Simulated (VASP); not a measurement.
# NaWO3 (P4/mmm) in VASP: notebook, part 2 of 2

VASP 6.6.1. The steps go on from the part before.

### 3 Single point, PBEsol (strain +0.030 along x and y, +0.015 along z)

INCAR reads:

```
PREC = Accurate
ENCUT = 520
EDIFF = 1E-6
ISMEAR = 0
SIGMA = 0.15
LREAL = F
LASPH = T
NELM = 60
ALGO = Normal
ISIF = 2
LWAVE = F
LCHARG = F
GGA = PS
NBANDS = 28
```

KPOINTS reads:

```
regular mesh
0
Gamma
  12 12 12
```

POSCAR reads:

```
NaWO3
1.0
    3.9655000000      0.0000000000      0.0000000000
    0.0000000000      3.9655000000      0.0000000000
    0.0000000000      0.0000000000      3.9077500000
Na W O
1 1 3
Direct
    0.0000000000      0.0000000000      0.0000000000
    0.5000000000      0.5000000000      0.5000000000
    0.5000000000      0.5000000000      0.0000000000
    0.0000000000      0.5000000000      0.5000000000
    0.5000000000      0.0000000000      0.5000000000
```

Potentials or basis: VASP PAW PBE potentials, release 64 (Na_pv, W_sv, O).

Run with:

```bash
$ cat potpaw_PBE.64/Na_pv/POTCAR potpaw_PBE.64/W_sv/POTCAR potpaw_PBE.64/O/POTCAR > POTCAR
$ mpirun -np 1 vasp_std > vasp.out
```

Wall time 7.2 min (1 thread of Intel Xeon 8259CL, shared host); peak memory 0.4 GiB.

It converged, with:

```
Free energy            : -41.5462 eV
Pressure               : -9.7 GPa
Band gap on the k mesh : zero (an odd number of electrons rules out a gap without spin polarisation)
```

Stress tensor (GPa, compression positive):
```
-11.40   0.00   0.00
  0.00 -11.40   0.00
  0.00   0.00  -6.15
```

Levels at points of the mesh, in eV from the Fermi level:
| k point | band 17 | band 18 | band 19 | band 20 | band 21 | band 22 |
| --- | --- | --- | --- | --- | --- | --- |
| (0.00, 0.00, 0.00) | -3.61 | -3.61 | -3.61 | -1.47 | -1.46 | -1.46 |
| (0.50, 0.00, 0.00) | -4.20 | -3.72 | -3.66 | -1.39 | 1.40 | 1.41 |
| (0.50, 0.50, 0.00) | -4.72 | -4.72 | -2.75 | 1.43 | 1.43 | 2.62 |
| (0.00, 0.00, 0.50) | -4.16 | -3.65 | -3.65 | -1.38 | 1.59 | 1.59 |
| (0.50, 0.00, 0.50) | -4.60 | -4.59 | -2.77 | 1.44 | 1.62 | 2.75 |
| (0.50, 0.50, 0.50) | -2.75 | -2.75 | -2.72 | 2.66 | 2.78 | 2.78 |

Caveat: the cell differs from its parent crystal (strain +0.030 along x and y, +0.015 along z); the cell stands under tension; the PAW data sets were made with another functional, which shifts forces and pressure a little; spin-orbit coupling is left out, which moves the levels of the heavy elements; an odd number of electrons without spin polarisation forces a metal; a magnetic or distorted state may lie lower.

### 4 Single point, PBEsol (strain +0.000 along x and y, +0.030 along z)

INCAR reads:

```
SYSTEM = NaWO3
  PREC = Accurate
  ENCUT = 520
  EDIFF = 1E-6
  ISMEAR = 0
  SIGMA = 0.15
  LREAL = .FALSE.
  LASPH = .TRUE.
  NELM = 60
  ALGO = Normal
  ISIF = 2
  LWAVE = .FALSE.
  LCHARG = .TRUE.
  GGA = PS
  LELF = .TRUE.
  LVHAR = .TRUE.
  NBANDS = 28
```

KPOINTS reads:

```
Automatic mesh
0
G
  12 12 12
  0 0 0
```

Edit POSCAR of step 3 so:

```diff
@@ -2,5 +2,5 @@
 1.0
-    3.9655000000      0.0000000000      0.0000000000
-    0.0000000000      3.9655000000      0.0000000000
-    0.0000000000      0.0000000000      3.9077500000
+    3.8500000000      0.0000000000      0.0000000000
+    0.0000000000      3.8500000000      0.0000000000
+    0.0000000000      0.0000000000      3.9655000000
 Na W O
```

Run with:

```bash
$ cat potpaw_PBE.64/Na_pv/POTCAR potpaw_PBE.64/W_sv/POTCAR potpaw_PBE.64/O/POTCAR > POTCAR
$ mpirun -np 1 vasp_std > vasp.out
```

Wall time 5.6 min (1 thread of Intel Xeon 8259CL, shared host); peak memory 0.39 GiB.

The run converged. Its results:

| Item | Value |
| --- | --- |
| Free energy | -41.6008 eV |
| Pressure | -0.5 GPa |
| Band gap on the k mesh | zero (an odd number of electrons rules out a gap without spin polarisation) |

Stress tensor (GPa, compression positive):
```
 3.45  0.00  0.00
 0.00  3.45  0.00
 0.00  0.00 -8.32
```

Levels at points of the mesh, in eV from the Fermi level:
| k point | band 15 | band 16 | band 17 | band 18 | band 19 | band 20 | band 21 | band 22 | band 23 | band 24 |
| --- | --- | --- | --- | --- | --- | --- | --- | --- | --- | --- |
| (0.00, 0.00, 0.00) | -4.02 | -4.02 | -3.77 | -3.74 | -3.74 | -1.54 | -1.54 | -1.54 | 2.10 | 2.99 |
| (0.50, 0.00, 0.00) | -5.53 | -5.34 | -4.41 | -3.87 | -3.76 | -1.45 | 1.72 | 1.73 | 3.00 | 4.88 |
| (0.50, 0.50, 0.00) | -6.26 | -4.82 | -4.73 | -4.73 | -2.94 | 1.77 | 1.77 | 3.10 | 3.88 | 6.66 |
| (0.00, 0.00, 0.50) | -5.50 | -5.50 | -4.51 | -3.90 | -3.90 | -1.47 | 1.33 | 1.33 | 3.44 | 5.01 |
| (0.50, 0.00, 0.50) | -5.76 | -5.00 | -4.97 | -4.86 | -2.91 | 1.37 | 1.74 | 2.85 | 4.62 | 6.67 |
| (0.50, 0.50, 0.50) | -7.90 | -7.90 | -2.92 | -2.88 | -2.88 | 2.89 | 2.89 | 3.13 | 4.80 | 8.91 |

Caveat: the cell differs from its parent crystal (strain +0.000 along x and y, +0.030 along z); the PAW data sets were made with another functional, which shifts forces and pressure a little; spin-orbit coupling is left out, which moves the levels of the heavy elements; an odd number of electrons without spin polarisation forces a metal; a magnetic or distorted state may lie lower.

### 5 Single point, PBEsol (strain +0.030 along x and y, -0.030 along z)

INCAR reads:

```
SYSTEM = NaWO3
  PREC = Accurate
  ENCUT = 520
  EDIFF = 1E-7
  ISMEAR = 0
  SIGMA = 0.15
  LREAL = .FALSE.
  LASPH = .TRUE.
  NELM = 60
  ALGO = Normal
  ISIF = 2
  LWAVE = .FALSE.
  LCHARG = .FALSE.
  GGA = PS
  NBANDS = 28
```

KPOINTS reads:

```
regular mesh
0
G
  12 12 12
  0 0 0
```

Edit POSCAR of step 4 so:

```diff
@@ -2,5 +2,5 @@
 1.0
-    3.8500000000      0.0000000000      0.0000000000
-    0.0000000000      3.8500000000      0.0000000000
-    0.0000000000      0.0000000000      3.9655000000
+    3.9655000000      0.0000000000      0.0000000000
+    0.0000000000      3.9655000000      0.0000000000
+    0.0000000000      0.0000000000      3.7345000000
 Na W O
```

Run with:

```bash
$ cat potpaw_PBE.64/Na_pv/POTCAR potpaw_PBE.64/W_sv/POTCAR potpaw_PBE.64/O/POTCAR > POTCAR
$ mpirun -np 1 vasp_std > vasp.out
```

Wall time 4.9 min (1 thread of Intel Xeon 8259CL, shared host); peak memory 0.39 GiB.

It converged, with:

```
Free energy            : -41.4439 eV
Pressure               : 1.0 GPa
Band gap on the k mesh : zero (an odd number of electrons rules out a gap without spin polarisation)
```

Stress tensor (GPa, compression positive):
```
-8.44  0.00  0.00
 0.00 -8.44  0.00
 0.00  0.00 19.86
```

Levels at points of the mesh, in eV from the Fermi level:
```
           k point  band 16  band 17  band 18  band 19  band 20  band 21  band 22  band 23
(0.00, 0.00, 0.00)    -3.81    -3.72    -3.72    -3.71    -1.55    -1.52    -1.52     2.05
(0.50, 0.00, 0.00)    -5.25    -4.47    -3.97    -3.74    -1.45     1.33     1.36     3.15
(0.50, 0.50, 0.00)    -5.25    -5.25    -4.82    -2.86     1.35     1.35     2.58     5.45
(0.00, 0.00, 0.50)    -5.36    -4.33    -3.75    -3.75    -1.42     2.19     2.19     2.75
(0.50, 0.00, 0.50)    -4.81    -4.76    -4.70    -2.95     1.40     2.22     3.20     3.89
(0.50, 0.50, 0.50)    -7.58    -2.93    -2.93    -2.83     2.63     3.23     3.23     4.83
```

Caveat: the cell differs from its parent crystal (strain +0.030 along x and y, -0.030 along z); the PAW data sets were made with another functional, which shifts forces and pressure a little; spin-orbit coupling is left out, which moves the levels of the heavy elements; an odd number of electrons without spin polarisation forces a metal; a magnetic or distorted state may lie lower.

### 6 Single point, PBEsol (strain +0.015 along x and y, +0.000 along z)

INCAR reads:

```
ALGO = Normal ; EDIFF = 1E-7
ENCUT = 520 ; GGA = PS
ISIF = 2 ; ISMEAR = 0
LASPH = T ; LCHARG = F
LREAL = F ; LWAVE = F
NBANDS = 28 ; NELM = 100
PREC = Accurate ; SIGMA = 0.15
```

KPOINTS reads:

```
k-points
0
Gamma
  12 12 12
```

Edit POSCAR of step 5 so:

```diff
@@ -2,5 +2,5 @@
 1.0
-    3.9655000000      0.0000000000      0.0000000000
-    0.0000000000      3.9655000000      0.0000000000
-    0.0000000000      0.0000000000      3.7345000000
+    3.9077500000      0.0000000000      0.0000000000
+    0.0000000000      3.9077500000      0.0000000000
+    0.0000000000      0.0000000000      3.8500000000
 Na W O
```

Potentials or basis: VASP PAW PBE potentials, release 64 (Na_pv, W_sv, O).

Run with:

```bash
$ cat potpaw_PBE.64/Na_pv/POTCAR potpaw_PBE.64/W_sv/POTCAR potpaw_PBE.64/O/POTCAR > POTCAR
$ mpirun -np 1 vasp_std > vasp.out
```

Wall time 4.8 min (1 thread of Intel Xeon 8259CL, shared host); peak memory 0.39 GiB.

The run converged. Its results:

```
Free energy            : -41.6323 eV
Pressure               : -0.8 GPa
Band gap on the k mesh : zero (an odd number of electrons rules out a gap without spin polarisation)
```

Stress tensor (GPa, compression positive):
```
-2.96  0.00  0.00
 0.00 -2.96  0.00
 0.00  0.00  3.48
```

Levels at points of the mesh, in eV from the Fermi level:
| k point | band 17 | band 18 | band 19 | band 20 | band 21 | band 22 |
| --- | --- | --- | --- | --- | --- | --- |
| (0.00, 0.00, 0.00) | -3.78 | -3.78 | -3.78 | -1.56 | -1.55 | -1.55 |
| (0.50, 0.00, 0.00) | -4.47 | -3.90 | -3.85 | -1.47 | 1.50 | 1.51 |
| (0.50, 0.50, 0.00) | -5.00 | -4.87 | -2.91 | 1.53 | 1.53 | 2.81 |
| (0.00, 0.00, 0.50) | -4.43 | -3.84 | -3.84 | -1.47 | 1.71 | 1.71 |
| (0.50, 0.00, 0.50) | -4.86 | -4.86 | -2.93 | 1.55 | 1.74 | 2.95 |
| (0.50, 0.50, 0.50) | -2.91 | -2.91 | -2.89 | 2.85 | 2.99 | 2.99 |

Caveat: the cell differs from its parent crystal (strain +0.015 along x and y, +0.000 along z); the PAW data sets were made with another functional, which shifts forces and pressure a little; spin-orbit coupling is left out, which moves the levels of the heavy elements; an odd number of electrons without spin polarisation forces a metal; a magnetic or distorted state may lie lower.

### 7 Summary

```tsv
cell	gap on the mesh (eV)	pressure (GPa)
a = 3.908, b = 3.908, c = 3.966 Å, 5 atoms	none	-6.9
a = 3.966, b = 3.966, c = 3.908 Å, 5 atoms	none	-9.7
a = 3.850, b = 3.850, c = 3.966 Å, 5 atoms	none	-0.5
a = 3.966, b = 3.966, c = 3.735 Å, 5 atoms	none	1.0
a = 3.908, b = 3.908, c = 3.850 Å, 5 atoms	none	-0.8
```

Alike in all rows: task single point; level PBEsol; potentials or basis VASP PAW PBE potentials, release 64 (Na_pv, W_sv, O); no spin polarisation; k mesh 12 × 12 × 12; cutoff (eV) 520; smearing gaussian 0.15 eV.

Caveats: the PAW data sets were made with another functional, which shifts forces and pressure a little; spin-orbit coupling is left out, which moves the levels of the heavy elements; an odd number of electrons without spin polarisation forces a metal; a magnetic or distorted state may lie lower; the cell stands under tension (at least some runs).

Absolute energies hang on the potentials; compare differences alone.
